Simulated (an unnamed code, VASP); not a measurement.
# KTaO3 in two plane-wave programs

Wanted: the spread between two codes on one cell, functional and k mesh. The cell is taken from a series of VASP runs on this material, whose earlier steps may have relaxed, scaled or displaced it; both programs get it as it stands.

Calculated with the unnamed code; plane waves, with VASP 6.6.1 beside it; zone-centre phonons at r2SCAN.

## Step 1: Starting point

The structure is cubic, space group Pm-3m (No. 221). Conventional cell: a = 3.996 Å, b = 3.996 Å, c = 3.996 Å, α = 90.00°, β = 90.00°, γ = 90.00°. Ta has 6 O at 2.00 Å nearest. Nearest to K lie 12 O at 2.83 Å. Nearest to O lie 2 Ta at 2.00 Å and 4 K at 2.83 Å. Farther neighbours and most contacts between anions are not listed.

Structure file:

```cif
data_structure
_symmetry_space_group_name_H-M 'P 1'
_symmetry_Int_Tables_number 1
_cell_length_a 3.9959
_cell_length_b 3.9959
_cell_length_c 3.9959
_cell_angle_alpha 90.000
_cell_angle_beta 90.000
_cell_angle_gamma 90.000
_cell_volume 63.80
loop_
_atom_site_label
_atom_site_type_symbol
_atom_site_fract_x
_atom_site_fract_y
_atom_site_fract_z
_atom_site_occupancy
Ta1 Ta 0.00000 0.00000 0.00000 1
K2 K 0.50000 0.50000 0.50000 1
O3 O 0.00000 0.00000 0.50000 1
O4 O 0.00000 0.50000 0.00000 1
O5 O 0.50000 0.00000 0.00000 1
```

## Step 2: VASP: zone-centre phonons, r2SCAN

Second derivatives magnify differences that forces hide, and they need a tight electronic threshold.

Lines of VASP's logs that name or quote its potential files are left out.

Input file INCAR:

```
SYSTEM = KTaO3
PREC = Accurate
ENCUT = 520
EDIFF = 1E-08
NELM = 100
ISMEAR = 0
SIGMA = 0.03
LREAL = .FALSE.
ALGO = Normal
METAGGA = R2SCAN
LASPH = .TRUE.
NBANDS = 25
LORBIT = 11
LWAVE = .FALSE.
LCHARG = .FALSE.
KPAR = 4
IBRION = 6
NFREE = 2
POTIM = 0.015
NSW = 1
ISIF = 2
```

Input file POSCAR:

```
KTaO3
1.0
    3.9958782954      0.0000000000      0.0000000000
    0.0000000000      3.9958782954      0.0000000000
    0.0000000000      0.0000000000      3.9958782954
Ta K O
1 1 3
Direct
    0.0000000000      0.0000000000      0.0000000000
    0.5000000000      0.5000000000      0.5000000000
    0.0000000000      0.0000000000      0.5000000000
    0.0000000000      0.5000000000      0.0000000000
    0.5000000000      0.0000000000      0.0000000000
```

Input file KPOINTS:

```
Automatic mesh
0
Gamma
6 6 6
0 0 0
```

Potentials, in the order of the species: Ta_pv, K_sv and O (PBE family, release 64).

Started as:

```console
mpirun -np 4 vasp_std
```

Numbers of over 12 decimals in the logs are rounded to 6 here.

Output:

```text
[banner, memory and clock lines left out]
running    4 mpi-ranks, on    1 nodes
 distrk:  each k-point on    1 cores,    4 groups
 distr:  one band on    1 cores,    1 groups

 POSCAR found type information on POSCAR TaK O
 POSCAR found :  3 types and       5 ions
|                                                                             |
|               ----> ADVICE to this user running VASP <----                  |
|                                                                             |
|     You enforced a specific xc type in the INCAR file but a different       |
|     [... a line on the potential file left out ...]
|     I HOPE YOU KNOW WHAT YOU ARE DOING!                                     |
|                                                                             |

 LDA part: xc-table for (None), standard interpolation
 POSCAR, INCAR and KPOINTS ok, starting setup
 FFT: planning ... GRIDC
 FFT: planning ... GRID_SOFT
 FFT: planning ... GRID
 WAVECAR not read
 entering main loop
       N       E                     dE             d eps       ncg     rms          rms(c)
DAV:   1     0.276592450089E+03    0.27659E+03   -0.21484E+04  1000   0.156E+03
DAV:   2    -0.882029222179E+02   -0.36480E+03   -0.35632E+03  1229   0.439E+02
DAV:   3    -0.106739217801E+03   -0.18536E+02   -0.18470E+02  1568   0.962E+01
DAV:   4    -0.107132048873E+03   -0.39283E+00   -0.39225E+00  1518   0.102E+01
DAV:   5    -0.107136729529E+03   -0.46807E-02   -0.46804E-02  1413   0.923E-01    0.344E+01
DAV:   6    -0.868179485887E+02    0.20319E+02   -0.26515E+01  1407   0.412E+01    0.123E+01
DAV:   7    -0.871372865417E+02   -0.31934E+00   -0.16403E+00  1233   0.839E+00    0.743E+00
DAV:   8    -0.872041586534E+02   -0.66872E-01   -0.55819E-01  1293   0.567E+00    0.213E+00
DAV:   9    -0.871630790023E+02    0.41080E-01   -0.15891E-01  1280   0.248E+00    0.416E-01
DAV:  10    -0.871641909954E+02   -0.11120E-02   -0.56918E-03  1355   0.614E-01    0.220E-01
DAV:  11    -0.871637520666E+02    0.43893E-03   -0.58324E-03  1302   0.454E-01    0.795E-02
DAV:  12    -0.871636616223E+02    0.90444E-04   -0.35353E-04  1364   0.131E-01    0.323E-02
DAV:  13    -0.871636526549E+02    0.89675E-05   -0.30859E-05  1351   0.364E-02    0.802E-03
DAV:  14    -0.871636508741E+02    0.17808E-05   -0.42312E-06  1302   0.120E-02    0.148E-03
DAV:  15    -0.871636507931E+02    0.80948E-07   -0.27370E-07  1543   0.334E-03    0.127E-03
DAV:  16    -0.871636508008E+02   -0.77080E-08   -0.13463E-08  1085   0.945E-04
   1 F= -.87163651E+02 E0= -.87163651E+02  d E =-.195543E-21
[... from here on, the cycles between the ionic steps are left out ...]
   2 F= -.87163481E+02 E0= -.87163481E+02  d E =-.669370E-18
   3 F= -.87163481E+02 E0= -.87163481E+02  d E =-.113363E-30
   4 F= -.87163151E+02 E0= -.87163151E+02  d E =-.331490E-21
   5 F= -.87163151E+02 E0= -.87163151E+02  d E =-.333111E-21
   6 F= -.87163083E+02 E0= -.87163083E+02  d E =-.374236E-21
   7 F= -.87163083E+02 E0= -.87163083E+02  d E =-.381462E-21
   8 F= -.87162411E+02 E0= -.87162411E+02  d E =-.372854E-21
 Finite differences progress:
  Degree of freedom:   4/  4
  Displacement:        1/  2
  Total:               7/  8
 bond charge predicted
       N       E                     dE             d eps       ncg     rms          rms(c)
DAV:   1    -0.871665987911E+02   -0.41878E-02   -0.41703E+00  2000   0.111E+01    0.351E-01
DAV:   2    -0.871628944833E+02    0.37043E-02   -0.56424E-02  2341   0.144E+00    0.174E-01
DAV:   3    -0.871623136352E+02    0.58085E-03   -0.30395E-03  2595   0.354E-01    0.751E-02
DAV:   4    -0.871623926113E+02   -0.78976E-04   -0.57612E-04  2475   0.138E-01    0.391E-02
DAV:   5    -0.871624084368E+02   -0.15826E-04   -0.28343E-05  2625   0.371E-02    0.172E-02
DAV:   6    -0.871624108869E+02   -0.24501E-05   -0.46859E-06  2547   0.174E-02    0.469E-03
DAV:   7    -0.871624109284E+02   -0.41523E-07   -0.68131E-07  2592   0.616E-03    0.156E-03
DAV:   8    -0.871624109787E+02   -0.50314E-07   -0.16511E-07  2533   0.298E-03    0.643E-04
DAV:   9    -0.871624109782E+02    0.52660E-09   -0.12984E-08  2254   0.822E-04
   9 F= -.87162411E+02 E0= -.87162411E+02  d E =-.498263E-21
 Finite differences progress:
  Degree of freedom:   4/  4
  Displacement:        2/  2
  Total:               8/  8
```

OUTCAR, selected parts (step 2):

```text
ion  position               nearest neighbor table
   1  0.000  0.000  0.000-   3 2.00   4 2.00   5 2.00   3 2.00   4 2.00   5 2.00   2 3.46   2 3.46
                             2 3.46   2 3.46   2 3.46   2 3.46   2 3.46   2 3.46
   2  0.500  0.500  0.500-   3 2.83   4 2.83   5 2.83   4 2.83   5 2.83   3 2.83   5 2.83   5 2.83
                             3 2.83   4 2.83   4 2.83   3 2.83   1 3.46   1 3.46   1 3.46   1 3.46
   3  0.000  0.000  0.500-   1 2.00   1 2.00   2 2.83   2 2.83   2 2.83   2 2.83
   4  0.000  0.500  0.000-   1 2.00   1 2.00   2 2.83   2 2.83   2 2.83   2 2.83
   5  0.500  0.000  0.000-   1 2.00   1 2.00   2 2.83   2 2.83   2 2.83   2 2.83

  LATTYP: Found a simple cubic cell.
 ALAT       =     3.9958782954

 Subroutine GETGRP returns: Found 48 space group operations
 (whereof 48 operations were pure point group operations)

The static configuration has the point symmetry O_h .

 Found     20 irreducible k-points:

   k-points           NKPTS =     20   k-points in BZ     NKDIM =     20   number of bands    NBANDS=     25

   dimension x,y,z NGX =    30 NGY =   30 NGZ =   30
   dimension x,y,z NGXF=    60 NGYF=   60 NGZF=   60

   ENCUT  =  520.0 eV  38.22 Ry    6.18 a.u.   7.43  7.43  7.43*2*pi/ulx,y,z

   NELECT =      38.0000    total number of electrons

 k-points in reciprocal lattice and weights: Automatic mesh
   0.00000000  0.00000000  0.00000000       0.005
   0.16666667  0.00000000  0.00000000       0.028
   0.33333333  0.00000000  0.00000000       0.028
   0.50000000  0.00000000  0.00000000       0.014
   0.16666667  0.16666667  0.00000000       0.056
   0.33333333  0.16666667  0.00000000       0.111
   0.50000000  0.16666667  0.00000000       0.056
   0.33333333  0.33333333  0.00000000       0.056
   0.50000000  0.33333333  0.00000000       0.056
[...]
0.50000000  0.50000000  0.33333333       0.028
   0.50000000  0.50000000  0.50000000       0.005

 average (electrostatic) potential at core
       1 -46.7503       2 -36.3828       3 -75.6397       4 -75.6373       5 -75.6373

 E-fermi :   1.5724

 k-point     1 :       0.0000    0.0000    0.0000
  band No.  band energies     occupation
    ...
     15       0.2934      2.00000
     16       0.2954      2.00000
     17       0.7249      2.00000
     18       0.7255      2.00000
     19       0.7255      2.00000
     20       3.9654      0.00000
     21       3.9675      0.00000
     22       3.9675      0.00000
     23       8.3849      0.00000
     24       8.3861      0.00000
    ...

 k-point     2 :       0.1667    0.0000    0.0000
  band No.  band energies     occupation
    ...
     15      -0.0816      2.00000
     16       0.0681      2.00000
     17       0.1781      2.00000
     18       0.6114      2.00000
     19       0.6124      2.00000
     20       4.0038      0.00000
     21       4.7365      0.00000
     22       4.7374      0.00000
     23       8.3947      0.00000
     24       9.0452      0.00000
    ...

 k-point     3 :       0.3333    0.0000    0.0000
  band No.  band energies     occupation
    ...
     15      -0.7120      2.00000
     16      -0.5517      2.00000
     17      -0.0436      2.00000
     18       0.5250      2.00000
     19       0.5260      2.00000
     20       4.0788      0.00000
     21       6.0982      0.00000
     22       6.0983      0.00000
     23       8.4090      0.00000
     24       9.9071      0.00000
    ...

 POSITION                                       TOTAL-FORCE (eV/Angst)
 -----------------------------------------------------------------------------------
      0.00000      0.00000      0.00000        -0.000000      0.000000      0.005634
      1.99794      1.99794      1.99794        -0.000000      0.000000     -0.010866
      0.00000      0.00000      1.98294         0.000000      0.000000      0.168314
      0.00000      1.99794      0.00000        -0.000000      0.000000     -0.081541
      1.99794      0.00000      0.00000         0.000000      0.000000     -0.081541
 -----------------------------------------------------------------------------------
    total drift:                               -0.000001     -0.000000     -0.003837

  FREE ENERGIE OF THE ION-ELECTRON SYSTEM (eV)
  ---------------------------------------------------
  free  energy   TOTEN  =       -87.1624109782 eV

  energy  without entropy=      -87.1624109782  energy(sigma->0) =      -87.16241098

 Eigenvectors and eigenvalues of the dynamical matrix
 ----------------------------------------------------

   1 f  =   15.991653 THz   100.478517 2PiTHz  533.424116 cm-1    66.136132 meV
             X         Y         Z           dx          dy          dz
      0.000000  0.000000  0.000000     0.002726   -0.001469    0.000000
      1.997939  1.997939  1.997939    -0.007532    0.004058   -0.000000
      0.000000  0.000000  1.997939    -0.361225    0.194613    0.000000
      0.000000  1.997939  0.000000    -0.361225   -0.386258    0.000000
      1.997939  0.000000  0.000000     0.716943    0.194613   -0.000000

   2 f  =   15.991653 THz   100.478517 2PiTHz  533.424116 cm-1    66.136132 meV
             X         Y         Z           dx          dy          dz
      0.000000  0.000000  0.000000    -0.000000    0.000000    0.003096
      1.997939  1.997939  1.997939     0.000000   -0.000000   -0.008556
      0.000000  0.000000  1.997939     0.000000   -0.000000    0.814372
      0.000000  1.997939  0.000000     0.000000    0.000000   -0.410314
      1.997939  0.000000  0.000000    -0.000000   -0.000000   -0.410314

   3 f  =   15.991653 THz   100.478517 2PiTHz  533.424116 cm-1    66.136132 meV
             X         Y         Z           dx          dy          dz
      0.000000  0.000000  0.000000     0.001469    0.002726   -0.000000
      1.997939  1.997939  1.997939    -0.004058   -0.007532   -0.000000
      0.000000  0.000000  1.997939    -0.194613   -0.361225   -0.000000
      0.000000  1.997939  0.000000    -0.194613    0.716943    0.000000
      1.997939  0.000000  0.000000     0.386258   -0.361225    0.000000

   4 f  =    8.184880 THz    51.427115 2PiTHz  273.018196 cm-1    33.849927 meV
             X         Y         Z           dx          dy          dz
      0.000000  0.000000  0.000000     0.000000    0.000000   -0.000000
      1.997939  1.997939  1.997939    -0.000000   -0.000000    0.000000
      0.000000  0.000000  1.997939     0.051542    0.077473    0.000000
      0.000000  1.997939  0.000000    -0.051542    0.000000    0.700957
      1.997939  0.000000  0.000000     0.000000   -0.077473   -0.700957

   5 f  =    8.184880 THz    51.427115 2PiTHz  273.018196 cm-1    33.849927 meV
             X         Y         Z           dx          dy          dz
      0.000000  0.000000  0.000000     0.000000    0.000000    0.000000
      1.997939  1.997939  1.997939    -0.000000   -0.000000   -0.000000
      0.000000  0.000000  1.997939     0.544051    0.442828   -0.000000
      0.000000  1.997939  0.000000    -0.544051    0.000000   -0.088948
      1.997939  0.000000  0.000000     0.000000   -0.442828    0.088948

   6 f  =    8.184880 THz    51.427115 2PiTHz  273.018196 cm-1    33.849927 meV
             X         Y         Z           dx          dy          dz
      0.000000  0.000000  0.000000     0.000000   -0.000000    0.000000
      1.997939  1.997939  1.997939    -0.000000    0.000000   -0.000000
      0.000000  0.000000  1.997939     0.448723   -0.545803    0.000000
      0.000000  1.997939  0.000000    -0.448723   -0.000000    0.027330
      1.997939  0.000000  0.000000    -0.000000    0.545803   -0.027330

   7 f  =    5.792632 THz    36.396183 2PiTHz  193.221418 cm-1    23.956392 meV
             X         Y         Z           dx          dy          dz
      0.000000  0.000000  0.000000    -0.001220    0.054408   -0.221362
      1.997939  1.997939  1.997939     0.004859   -0.216714    0.881717
      0.000000  0.000000  1.997939    -0.001102    0.049143   -0.191373
      0.000000  1.997939  0.000000    -0.001102    0.047037   -0.199942
      1.997939  0.000000  0.000000    -0.001055    0.049143   -0.199942

   8 f  =    5.792632 THz    36.396183 2PiTHz  193.221418 cm-1    23.956392 meV
             X         Y         Z           dx          dy          dz
      0.000000  0.000000  0.000000    -0.086761    0.204593    0.050764
      1.997939  1.997939  1.997939     0.345583   -0.814924   -0.202201
      0.000000  0.000000  1.997939    -0.078366    0.184796    0.043887
      0.000000  1.997939  0.000000    -0.078366    0.176876    0.045852
      1.997939  0.000000  0.000000    -0.075007    0.184796    0.045852

   9 f  =    5.792632 THz    36.396183 2PiTHz  193.221418 cm-1    23.956392 meV
             X         Y         Z           dx          dy          dz
      0.000000  0.000000  0.000000    -0.210793   -0.084524   -0.019613
      1.997939  1.997939  1.997939     0.839621    0.336672    0.078122
      0.000000  0.000000  1.997939    -0.190396   -0.076345   -0.016956
      0.000000  1.997939  0.000000    -0.190396   -0.073073   -0.017715
      1.997939  0.000000  0.000000    -0.182236   -0.076345   -0.017715

  10 f  =    1.425861 THz     8.958948 2PiTHz   47.561600 cm-1     5.896884 meV
             X         Y         Z           dx          dy          dz
      0.000000  0.000000  0.000000     0.483627   -0.125319    0.040432
      1.997939  1.997939  1.997939    -0.193012    0.050014   -0.016136
      0.000000  0.000000  1.997939    -0.466486    0.120878   -0.039622
      0.000000  1.997939  0.000000    -0.466486    0.122808   -0.038999
      1.997939  0.000000  0.000000    -0.473936    0.120878   -0.038999

  11 f  =    1.425861 THz     8.958948 2PiTHz   47.561600 cm-1     5.896884 meV
             X         Y         Z           dx          dy          dz
      0.000000  0.000000  0.000000    -0.125648   -0.485228   -0.001035
      1.997939  1.997939  1.997939     0.050145    0.193651    0.000413
      0.000000  0.000000  1.997939     0.121195    0.468030    0.001014
      0.000000  1.997939  0.000000     0.121195    0.475505    0.000998
      1.997939  0.000000  0.000000     0.123130    0.468030    0.000998

  12 f  =    1.425861 THz     8.958948 2PiTHz   47.561600 cm-1     5.896884 meV
             X         Y         Z           dx          dy          dz
      0.000000  0.000000  0.000000    -0.039399    0.009137    0.499599
      1.997939  1.997939  1.997939     0.015724   -0.003646   -0.199386
      0.000000  0.000000  1.997939     0.038003   -0.008813   -0.489587
      0.000000  1.997939  0.000000     0.038003   -0.008954   -0.481892
      1.997939  0.000000  0.000000     0.038610   -0.008813   -0.481892

  13 f/i=    0.077724 THz     0.488357 2PiTHz    2.592606 cm-1     0.321442 meV
             X         Y         Z           dx          dy          dz
      0.000000  0.000000  0.000000    -0.454410    0.601731   -0.358084
      1.997939  1.997939  1.997939    -0.200383    0.265348   -0.157906
      0.000000  0.000000  1.997939    -0.128255    0.169835   -0.102141
      0.000000  1.997939  0.000000    -0.128255    0.171640   -0.101067
      1.997939  0.000000  0.000000    -0.129617    0.169835   -0.101067

  14 f/i=    0.077724 THz     0.488357 2PiTHz    2.592606 cm-1     0.321442 meV
             X         Y         Z           dx          dy          dz
      0.000000  0.000000  0.000000    -0.231937    0.273433    0.753812
      1.997939  1.997939  1.997939    -0.102278    0.120577    0.332412
      0.000000  0.000000  1.997939    -0.065463    0.077175    0.215020
      0.000000  1.997939  0.000000    -0.065463    0.077995    0.212759
      1.997939  0.000000  0.000000    -0.066158    0.077175    0.212759

  15 f/i=    0.077724 THz     0.488357 2PiTHz    2.592606 cm-1     0.321442 meV
             X         Y         Z           dx          dy          dz
      0.000000  0.000000  0.000000     0.660689    0.509850    0.018344
      1.997939  1.997939  1.997939     0.291347    0.224831    0.008089
      0.000000  0.000000  1.997939     0.186476    0.143902    0.005233
      0.000000  1.997939  0.000000     0.186476    0.145431    0.005178
      1.997939  0.000000  0.000000     0.188457    0.143902    0.005178

 ELASTIC MODULI CONTR FROM IONIC RELAXATION (kBar)
 Direction    XX          YY          ZZ          XY          YZ          ZX
 --------------------------------------------------------------------------------
 XX           0.0000      0.0000      0.0000      0.0000      0.0000      0.0000
 YY           0.0000      0.0000      0.0000      0.0000      0.0000      0.0000
 ZZ           0.0000      0.0000      0.0000      0.0000      0.0000      0.0000
 XY           0.0000      0.0000      0.0000      0.0000      0.0000      0.0000
 YZ           0.0000      0.0000      0.0000      0.0000      0.0000      0.0000
 ZX           0.0000      0.0000      0.0000      0.0000      0.0000      0.0000
 --------------------------------------------------------------------------------

 total charge
# of ion       s       p       d       tot
------------------------------------------
    1        0.359   6.351   2.002   8.712
    2        1.963   5.701   0.044   7.708
    3        1.566   3.545   0.000   5.111
    4        1.566   3.545   0.000   5.111
    5        1.566   3.545   0.000   5.111
--------------------------------------------------
tot          7.021  22.686   2.046  31.753

[... 3 further parts left out ...]
```

CONTCAR:

```
KTaO3
   1.00000000000000
     3.9958782953999998    0.0000000000000000    0.0000000000000000
     0.0000000000000000    3.9958782953999998    0.0000000000000000
     0.0000000000000000    0.0000000000000000    3.9958782953999998
  Ta              K               O
     1     1     3
Direct
     0.0000000000000000    0.0000000000000000    0.0000000000000000
     0.5000000000000000    0.5000000000000000    0.5000000000000000
     0.0000000000000000    0.0000000000000000    0.4962461319161627
     0.0000000000000000    0.5000000000000000    0.0000000000000000
     0.5000000000000000    0.0000000000000000    0.0000000000000000
```

[end of part 1 of 2]

[Lines on the potential files, build, host, timing and source positions are cut from VASP's logs without a mark.]

[Logs are printed without paths, hosts, clocks, repeated set-up lines and the standing remarks that a program may print on its own settings, such as how far it seeks lower states.]

[Hosts, paths, dates, database ids (printed as entryN), source tags and the programs' standing remarks are cut or masked in the printed files.]
